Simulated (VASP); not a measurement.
## ScAg3: equation of state with PBE

Crystal: ScAg3.

```
Ag Sc
1.0
     0.00000    3.31988    3.31988
     3.31988    0.00000    3.31988
     3.31988    3.31988    0.00000
Ag Sc
3 1
Direct
  0.50000 0.50000 0.50000
  0.75000 0.75000 0.75000
  0.25000 0.25000 0.25000
  0.00000 0.00000 0.00000
```

The cell comes from a database or a generator and needn't be the stable form of this composition.

```yaml
Program: VASP 6.6.1
Task: equation of state
Functional: PBE
Potentials_or_basis: VASP PAW PBE potentials, release 64 (Ag, Sc_sv)
Cutoff: 520 eV
k_mesh: 7 × 7 × 7
Occupations: fermi-dirac, width 0.05 eV
Spin: no spin polarisation
```

```json
{
 "Equilibrium volume": "18.79 Å³/atom",
 "Bulk modulus": "85 GPa",
 "Pressure derivative of the bulk modulus": "5.2"
}
```

Energy against volume, from the lowest point:
```
volume (Å³/atom)  energy (meV/atom)
          17.197              42.91
          17.563              24.25
          17.929              11.31
          18.295               3.41
          18.661               0.00
          19.027               0.57
          19.393               4.64
```

All runs of the series together: 2.3 min on 1 thread of Intel(R) Xeon(R) 6975P-C (Granite Rapids), on a shared host.
